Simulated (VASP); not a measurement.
## KCl (Sylvite) (Fm-3m): heat capacity and expansion from phonons

Wanted: volume, bulk modulus and heat capacity of KCl (Sylvite) against temperature. The start is a cell from a database of measured crystal structures.

Method: PBEsol; plane waves and PAW (K_sv, Cl), in VASP 6.6.1.

### Step 1. Starting point

It takes space group Fm-3m (No. 225, cubic). The conventional cell has a = 6.293 Å, b = 6.293 Å, c = 6.293 Å, α = 90.00°, β = 90.00°, γ = 90.00°. K has 6 Cl at 3.15 Å nearest. Nearest to Cl lie 6 K at 3.15 Å. Farther neighbours and most contacts between anions are not listed.

### Step 2. Relaxation

The series of volumes is laid round the static minimum, so the cell is relaxed first.

INCAR

```
SYSTEM = KCl
PREC = Accurate
ENCUT = 400
EDIFF = 1E-07
NELM = 100
ISMEAR = 0
SIGMA = 0.05
LREAL = .FALSE.
ALGO = Normal
GGA = PS
NBANDS = 14
LORBIT = 11
LWAVE = .FALSE.
LCHARG = .FALSE.
KPAR = 12
IBRION = 2
NSW = 50
ISIF = 3
EDIFFG = -0.003
```

POSCAR

```
KCl
1.0
    0.0000000000      3.1464700000      3.1464700000
    3.1464700000      0.0000000000      3.1464700000
    3.1464700000      3.1464700000      0.0000000000
K Cl
1 1
Direct
    0.0000000000      0.0000000000      0.0000000000
    0.5000000000      0.5000000000      0.5000000000
```

KPOINTS

```
Automatic mesh
0
Gamma
9 9 9
0 0 0
```

The projector-augmented-wave data sets are K_sv and Cl (PBE family, release 64).

Launch:

```sh
$ mpirun -np 12 vasp_std
```

Output:

```text
[banner, memory and clock lines left out]
running   12 mpi-ranks, on    1 nodes
 distrk:  each k-point on    1 cores,   12 groups
 distr:  one band on    1 cores,    1 groups

 POSCAR found type information on POSCAR K Cl
 POSCAR found :  2 types and       2 ions
|                                                                             |
|           W    W    AA    RRRRR   N    N  II  N    N   GGGG   !!!           |
|           W    W   A  A   R    R  NN   N  II  NN   N  G    G  !!!           |
|           W    W  A    A  R    R  N N  N  II  N N  N  G       !!!           |
|           W WW W  AAAAAA  RRRRR   N  N N  II  N  N N  G  GGG   !            |
|           WW  WW  A    A  R   R   N   NN  II  N   NN  G    G                |
|           W    W  A    A  R    R  N    N  II  N    N   GGGG   !!!           |
|                                                                             |
|     For optimal performance we recommend to set                             |
|       NCORE = 2 up to number-of-cores-per-socket                            |
|     NCORE specifies how many cores store one orbital (NPAR=cpu/NCORE).      |
|     This setting can greatly improve the performance of VASP for DFT.       |
|     The default, NCORE=1 might be grossly inefficient on modern             |
|     multi-core architectures or massively parallel machines. Do your        |
|     Unfortunately you need to use the default for GW and RPA                |
|     calculations (for HF NCORE is supported but not extensively tested      |
|     yet).                                                                   |
|                                                                             |

|                                                                             |
|               ----> ADVICE to this user running VASP <----                  |
|                                                                             |
|     You enforced a specific xc type in the INCAR file but a different       |
|     [... a line on the potential file left out ...]
|     I HOPE YOU KNOW WHAT YOU ARE DOING!                                     |
|                                                                             |

 LDA part: xc-table for (Slater+PW92), standard interpolation
 POSCAR, INCAR and KPOINTS ok, starting setup
 FFT: planning ... GRIDC
 FFT: planning ... GRID_SOFT
 FFT: planning ... GRID
 WAVECAR not read
 entering main loop
       N       E                     dE             d eps       ncg     rms          rms(c)
DAV:   1     0.870267353497E+02    0.87027E+02   -0.62254E+03   980   0.835E+02
DAV:   2    -0.195144811070E+01   -0.88978E+02   -0.84077E+02  1278   0.223E+02
DAV:   3    -0.707269890752E+01   -0.51213E+01   -0.50997E+01  1344   0.496E+01
DAV:   4    -0.727068193134E+01   -0.19798E+00   -0.19791E+00  1492   0.865E+00
DAV:   5    -0.727224461511E+01   -0.15627E-02   -0.15627E-02  1324   0.861E-01    0.321E+00
DAV:   6    -0.702529357330E+01    0.24695E+00   -0.38995E-01  1220   0.338E+00    0.264E+00
DAV:   7    -0.701143126602E+01    0.13862E-01   -0.88861E-02  1304   0.176E+00    0.153E+00
DAV:   8    -0.702159152539E+01   -0.10160E-01   -0.16286E-02  1298   0.961E-01    0.196E-01
DAV:   9    -0.702214611510E+01   -0.55459E-03   -0.98470E-04  1294   0.196E-01    0.977E-02
DAV:  10    -0.702273177227E+01   -0.58566E-03   -0.56935E-04  1028   0.157E-01    0.210E-02
DAV:  11    -0.702274295360E+01   -0.11181E-04   -0.18398E-05  1364   0.276E-02    0.115E-02
DAV:  12    -0.702274721309E+01   -0.42595E-05   -0.76726E-06  1082   0.166E-02    0.568E-03
DAV:  13    -0.702274726121E+01   -0.48118E-07   -0.78662E-07  1190   0.601E-03
   1 F= -.70227473E+01 E0= -.70227473E+01  d E =-.702275E+01
 curvature:   0.00 expect dE= 0.000E+00 dE for cont linesearch  0.000E+00
 trial: gam= 0.00000 g(F)=  0.000E+00 g(S)=  0.139E-02 ort = 0.000E+00 (trialstep = 0.100E+01)
 search vector abs. value=  0.139E-02
 bond charge predicted
       N       E                     dE             d eps       ncg     rms          rms(c)
DAV:   1    -0.703455638836E+01   -0.11809E-01   -0.22693E-01  1238   0.422E+00    0.677E-01
DAV:   2    -0.702561763209E+01    0.89388E-02   -0.20783E-02  1234   0.118E+00    0.248E-01
DAV:   3    -0.702373488390E+01    0.18827E-02   -0.55822E-03  1718   0.564E-01    0.189E-01
DAV:   4    -0.702377566669E+01   -0.40783E-04   -0.20440E-04  1876   0.770E-02    0.964E-02
DAV:   5    -0.702381924316E+01   -0.43576E-04   -0.16775E-04  1726   0.587E-02    0.141E-02
DAV:   6    -0.702381699770E+01    0.22455E-05   -0.49029E-06  1486   0.199E-02    0.701E-03
DAV:   7    -0.702381902369E+01   -0.20260E-05   -0.20901E-06  1642   0.897E-03    0.394E-03
DAV:   8    -0.702381847940E+01    0.54429E-06   -0.28099E-07  1282   0.419E-03    0.437E-04
DAV:   9    -0.702381842803E+01    0.51377E-07   -0.23278E-08   600   0.947E-04
   2 F= -.70238184E+01 E0= -.70238184E+01  d E =-.107117E-02
[...]
3 F= -.70241965E+01 E0= -.70241965E+01  d E =-.144922E-02
 curvature:  -1.01 expect dE=-0.751E-05 dE for cont linesearch -0.751E-05
 ZBRENT: extrapolating
 opt :   2.0440  next Energy=    -7.024204 (dE=-0.146E-02)
 bond charge predicted
       N       E                     dE             d eps       ncg     rms          rms(c)
DAV:   1    -0.702443316780E+01   -0.23662E-03   -0.48528E-03  1220   0.618E-01    0.100E-01
DAV:   2    -0.702424132969E+01    0.19184E-03   -0.44348E-04  1254   0.172E-01    0.364E-02
DAV:   3    -0.702420004935E+01    0.41280E-04   -0.11831E-04  1724   0.823E-02    0.285E-02
DAV:   4    -0.702420213267E+01   -0.20833E-05   -0.44685E-06  1882   0.114E-02    0.143E-02
DAV:   5    -0.702420443050E+01   -0.22978E-05   -0.38109E-06  1726   0.899E-03    0.217E-03
DAV:   6    -0.702420435978E+01    0.70718E-07   -0.93340E-08   918   0.297E-03
   4 F= -.70242044E+01 E0= -.70242044E+01  d E =-.145710E-02
 curvature:  -1.00 expect dE=-0.288E-07 dE for cont linesearch -0.288E-07
 trial: gam= 0.00000 g(F)=  0.765E-63 g(S)=  0.288E-07 ort =-0.633E-05 (trialstep = 0.121E+01)
 search vector abs. value=  0.289E-07
 reached required accuracy - stopping structural energy minimisation
```

Elapsed: 8.2 s, on 12 MPI ranks of Intel Xeon 6975P-C (Granite Rapids), shared host; peak memory 2.3 GiB; 90 s of CPU time.

The logs omit lines about the potential files and the build; timing stands in the text.

Parts of OUTCAR (step 2):

```text
ion  position               nearest neighbor table
   1  0.000  0.000  0.000-   2 3.15   2 3.15   2 3.15   2 3.15   2 3.15   2 3.15
   2  0.500  0.500  0.500-   1 3.15   1 3.15   1 3.15   1 3.15   1 3.15   1 3.15

  LATTYP: Found a face centered cubic cell.
 ALAT       =     6.2929400000

 Subroutine GETGRP returns: Found 48 space group operations
 (whereof 48 operations were pure point group operations)

The static configuration has the point symmetry O_h .

 Found     35 irreducible k-points:

   k-points           NKPTS =     35   k-points in BZ     NKDIM =     35   number of bands    NBANDS=     14

   dimension x,y,z NGX =    30 NGY =   30 NGZ =   30
   dimension x,y,z NGXF=    60 NGYF=   60 NGZF=   60

   ENCUT  =  400.0 eV  29.40 Ry    5.42 a.u.   7.26  7.26  7.26*2*pi/ulx,y,z

   NELECT =      16.0000    total number of electrons

 k-points in reciprocal lattice and weights: Automatic mesh
   0.00000000  0.00000000  0.00000000       0.001
   0.11111111  0.00000000  0.00000000       0.011
   0.22222222  0.00000000  0.00000000       0.011
   0.33333333  0.00000000  0.00000000       0.011
   0.44444444  0.00000000  0.00000000       0.011
   0.11111111  0.11111111  0.00000000       0.008
   0.22222222  0.11111111  0.00000000       0.033
   0.33333333  0.11111111  0.00000000       0.033
   0.44444444  0.11111111  0.00000000       0.033
[...]
-0.33333333  0.44444444  0.11111111       0.033
  -0.33333333  0.44444444  0.22222222       0.033

 average (electrostatic) potential at core
       1 -35.9992       2 -94.4523

 E-fermi :  -1.5125

 k-point     1 :       0.0000    0.0000    0.0000
  band No.  band energies     occupation
    ...
      4     -12.3451      2.00000
      5     -12.3451      2.00000
      6      -1.8230      2.00000
      7      -1.8230      2.00000
      8      -1.8230      2.00000
      9       3.2646      0.00000
     10       6.4778      0.00000
     11       6.4778      0.00000
     12       6.4778      0.00000
     13       7.3770      0.00000
    ...

 k-point     2 :       0.1111    0.0000    0.0000
  band No.  band energies     occupation
    ...
      4     -12.3463      2.00000
      5     -12.3132      2.00000
      6      -1.9881      2.00000
      7      -1.8669      2.00000
      8      -1.8669      2.00000
      9       3.5751      0.00000
     10       6.3711      0.00000
     11       6.6378      0.00000
     12       6.6378      0.00000
     13       7.5531      0.00000
    ...

 k-point     3 :       0.2222    0.0000    0.0000
  band No.  band energies     occupation
    ...
      4     -12.3493      2.00000
      5     -12.2362      2.00000
      6      -2.3545      2.00000
      7      -1.9745      2.00000
      8      -1.9745      2.00000
      9       4.3346      0.00000
     10       6.2502      0.00000
     11       7.0974      0.00000
     12       7.0974      0.00000
     13       8.0477      0.00000
    ...

  Total        0.0006309      0.0006309      0.0006309      0.0000000      0.0000000     -0.0000000
  in kB        0.0165626      0.0165626      0.0165626      0.0000000      0.0000000     -0.0000000
  external PRESSURE =       0.0165626 kB  Pullay stress =       0.0000000 kB

  energy-cutoff  :      400.00
  volume of cell :       61.03
      direct lattice vectors                 reciprocal lattice vectors
    -0.000000000  3.124965174  3.124965174    -0.160001783  0.160001783  0.160001783
     3.124965174 -0.000000000  3.124965174     0.160001783 -0.160001783  0.160001783
     3.124965174  3.124965174  0.000000000     0.160001783  0.160001783 -0.160001783

 POSITION                                       TOTAL-FORCE (eV/Angst)
 -----------------------------------------------------------------------------------
      0.00000      0.00000      0.00000        -0.000000     -0.000000     -0.000000
      3.12497      3.12497      3.12497         0.000000      0.000000      0.000000
 -----------------------------------------------------------------------------------
    total drift:                                0.000000      0.000000      0.000000

  FREE ENERGIE OF THE ION-ELECTRON SYSTEM (eV)
  ---------------------------------------------------
  free  energy   TOTEN  =        -7.0242043598 eV

  energy  without entropy=       -7.0242043598  energy(sigma->0) =       -7.02420436

 reached required accuracy - stopping structural energy minimisation

 total charge
# of ion       s       p       d       tot
------------------------------------------
    1        1.956   5.569   0.027   7.552
    2        1.578   3.542   0.000   5.120
--------------------------------------------------
tot          3.534   9.111   0.027  12.672

[... 3 further parts left out ...]
```

CONTCAR:

```
KCl
   1.00000000000000
    -0.0000000000000000    3.1249651744612947    3.1249651744612947
     3.1249651744612947   -0.0000000000000000    3.1249651744612947
     3.1249651744612947    3.1249651744612947    0.0000000000000000
  K               Cl
     1     1
Direct
     0.0000000000000000    0.0000000000000000    0.0000000000000000
     0.5000000000000000    0.5000000000000000    0.5000000000000000
```

The gap is read on the k-mesh alone, so it is an upper bound where the band edges lie off the mesh. The PAW data sets were made with PBE, which is usual practice but a small mismatch for other functionals. The run keeps the 48 symmetry operations of its start, so it cannot find a distortion of lower symmetry.

The steps of the relaxation:

```tsv
step	energy less that of the first step (eV)	largest force (eV/Å)	pressure (GPa)	volume (Å³)
1	0.0000	0.0000	-0.36	62.30
2	-0.0011	0.0000	-0.19	61.68
3	-0.0014	0.0000	-0.03	61.12
4	-0.0015	0.0000	0.00	61.03
```

```tsv
conventional cell, symmetrised	before	after	change
a (Å)	6.293	6.250	-0.7 %
b (Å)	6.293	6.250	-0.7 %
c (Å)	6.293	6.250	-0.7 %
volume (Å³/atom)	31.15	30.52	-2.0 %
```

Final coordinates:

```
K Cl
1.0
     0.00000    3.12497    3.12497
     3.12497    0.00000    3.12497
     3.12497    3.12497    0.00000
K Cl
1 1
Direct
  0.00000 0.00000 0.00000
  0.50000 0.50000 0.50000
```

Numbers from this step:

- SCF cycles: 37
- electrons: 16
- bands: 14
- irreducible k-points: 35
- symmetry operations: 48
- free energy (TOTEN): -7.024 eV
- Fermi energy: -1.512 eV
- pressure: 0.001656 GPa
- metallic: no
- valence top at k: 0, 0, 0
- conduction bottom at k: 0, 0, 0
- least direct gap at k: 0, 0, 0
- gap on the k-mesh: 5.088 eV
- least direct gap on the k-mesh: 5.088 eV

### Step 3. Second relaxation

A second run rebuilds the plane-wave basis for the relaxed cell; where the first run showed a metal, it also takes Methfessel-Paxton smearing.

INCAR is that of step 2.

POSCAR

```
KCl
1.0
    0.0000000000      3.1249651745      3.1249651745
    3.1249651745      0.0000000000      3.1249651745
    3.1249651745      3.1249651745      0.0000000000
K Cl
1 1
Direct
    0.0000000000      0.0000000000      0.0000000000
    0.5000000000      0.5000000000      0.5000000000
```

KPOINTS is that of step 2.

Launch:

```sh
$ mpirun -np 12 vasp_std
```

Output:

```text
[banner, memory and clock lines left out]
running   12 mpi-ranks, on    1 nodes
 distrk:  each k-point on    1 cores,   12 groups
 distr:  one band on    1 cores,    1 groups

 POSCAR found type information on POSCAR K Cl
 POSCAR found :  2 types and       2 ions
 [... a notice as in an earlier step ...]

 [... a notice as in an earlier step ...]

 LDA part: xc-table for (Slater+PW92), standard interpolation
 POSCAR, INCAR and KPOINTS ok, starting setup
 FFT: planning ... GRIDC
 FFT: planning ... GRID_SOFT
 FFT: planning ... GRID
 WAVECAR not read
 entering main loop
       N       E                     dE             d eps       ncg     rms          rms(c)
DAV:   1     0.860152716200E+02    0.86015E+02   -0.61868E+03   980   0.837E+02
DAV:   2    -0.215009971637E+01   -0.88165E+02   -0.82094E+02  1314   0.228E+02
DAV:   3    -0.707050893208E+01   -0.49204E+01   -0.48974E+01  1310   0.478E+01
DAV:   4    -0.726775558498E+01   -0.19725E+00   -0.19712E+00  1526   0.862E+00
DAV:   5    -0.726896078711E+01   -0.12052E-02   -0.12052E-02  1292   0.748E-01    0.333E+00
DAV:   6    -0.702649845107E+01    0.24246E+00   -0.38200E-01  1184   0.339E+00    0.273E+00
DAV:   7    -0.701299944554E+01    0.13499E-01   -0.87318E-02  1310   0.177E+00    0.157E+00
DAV:   8    -0.702285462795E+01   -0.98552E-02   -0.16029E-02  1320   0.952E-01    0.196E-01
DAV:   9    -0.702334601803E+01   -0.49139E-03   -0.78186E-04  1278   0.179E-01    0.968E-02
DAV:  10    -0.702391649023E+01   -0.57047E-03   -0.54925E-04  1040   0.153E-01    0.189E-02
DAV:  11    -0.702392783763E+01   -0.11347E-04   -0.17280E-05  1366   0.268E-02    0.112E-02
DAV:  12    -0.702393152897E+01   -0.36913E-05   -0.66102E-06  1082   0.156E-02    0.612E-03
DAV:  13    -0.702393145207E+01    0.76898E-07   -0.74518E-07  1202   0.585E-03
   1 F= -.70239315E+01 E0= -.70239315E+01  d E =-.702393E+01
 curvature:   0.00 expect dE= 0.000E+00 dE for cont linesearch  0.000E+00
 trial: gam= 0.00000 g(F)=  0.530E-60 g(S)=  0.406E-06 ort = 0.000E+00 (trialstep = 0.100E+01)
 search vector abs. value=  0.406E-06
 reached required accuracy - stopping structural energy minimisation
```

Wall time 3.8 s (12 MPI ranks); peak memory 2 GiB.

From OUTCAR (step 3):

```text
  LATTYP: Found a face centered cubic cell.
 ALAT       =     6.2499303490

The static configuration has the point symmetry O_h .

 Found     35 irreducible k-points:

   ENCUT  =  400.0 eV  29.40 Ry    5.42 a.u.   7.21  7.21  7.21*2*pi/ulx,y,z

   NELECT =      16.0000    total number of electrons

 E-fermi :  -1.5125

 k-point     1 :       0.0000    0.0000    0.0000
  band No.  band energies     occupation
    ...
      4     -12.3451      2.00000
      5     -12.3451      2.00000
      6      -1.8230      2.00000
      7      -1.8230      2.00000
      8      -1.8230      2.00000
      9       3.2645      0.00000
     10       6.4781      0.00000
     11       6.4781      0.00000
     12       6.4781      0.00000
     13       7.3769      0.00000
    ...

 k-point     2 :       0.1111    0.0000    0.0000
  band No.  band energies     occupation
    ...
      4     -12.3463      2.00000
      5     -12.3133      2.00000
      6      -1.9883      2.00000
      7      -1.8670      2.00000
      8      -1.8670      2.00000
      9       3.5749      0.00000
     10       6.3711      0.00000
     11       6.6378      0.00000
     12       6.6378      0.00000
     13       7.5531      0.00000
    ...

  Total        0.0023686      0.0023686      0.0023686     -0.0000000     -0.0000000      0.0000000
  in kB        0.0621767      0.0621767      0.0621767     -0.0000000     -0.0000000      0.0000000
  external PRESSURE =       0.0621767 kB  Pullay stress =       0.0000000 kB

  energy-cutoff  :      400.00
  volume of cell :       61.03
      direct lattice vectors                 reciprocal lattice vectors
     0.000000000  3.124965175  3.124965175    -0.160001783  0.160001783  0.160001783
     3.124965175  0.000000000  3.124965175     0.160001783 -0.160001783  0.160001783
     3.124965175  3.124965175  0.000000000     0.160001783  0.160001783 -0.160001783

 POSITION                                       TOTAL-FORCE (eV/Angst)
 -----------------------------------------------------------------------------------
      0.00000      0.00000      0.00000         0.000000      0.000000      0.000000
      3.12497      3.12497      3.12497        -0.000000     -0.000000     -0.000000
 -----------------------------------------------------------------------------------
    total drift:                                0.000000      0.000000      0.000000

  FREE ENERGIE OF THE ION-ELECTRON SYSTEM (eV)
  ---------------------------------------------------
  free  energy   TOTEN  =        -7.0239314521 eV

  energy  without entropy=       -7.0239314521  energy(sigma->0) =       -7.02393145

 total charge
# of ion       s       p       d       tot
------------------------------------------
    1        1.956   5.569   0.027   7.552
    2        1.578   3.542   0.000   5.120
--------------------------------------------------
tot          3.534   9.110   0.027  12.672

[... 5 parts as in an earlier step ...]

[... 6 further parts left out ...]
```

CONTCAR:

```
KCl
   1.00000000000000
     0.0000000000000000    3.1249651745000002    3.1249651745000002
     3.1249651745000002    0.0000000000000000    3.1249651745000002
     3.1249651745000002    3.1249651745000002    0.0000000000000000
  K               Cl
     1     1
Direct
     0.0000000000000000    0.0000000000000000    0.0000000000000000
     0.5000000000000000    0.5000000000000000    0.5000000000000000
```

Little changed from the start: no atom moved by 0.005 Å and no cell edge by 0.1 %.

This step gave:

| Quantity | Value |
| --- | --- |
| SCF cycles | 13 |
| pressure | 0.006218 GPa |

(Part 1 of 6 ends here.)

[Lines on the potential files, build, host, timing and source positions are cut from VASP's logs without a mark.]

[Logs are printed without paths, hosts, clocks, repeated set-up lines and the standing remarks that a program may print on its own settings, such as how far it seeks lower states.]

[Hosts, paths, dates, database ids (printed as entryN), source tags and the programs' standing remarks are cut or masked in the printed files.]

[In band tables of VASP the shares of atoms and orbitals are scaled to a sum of 1 inside the atoms' spheres.]
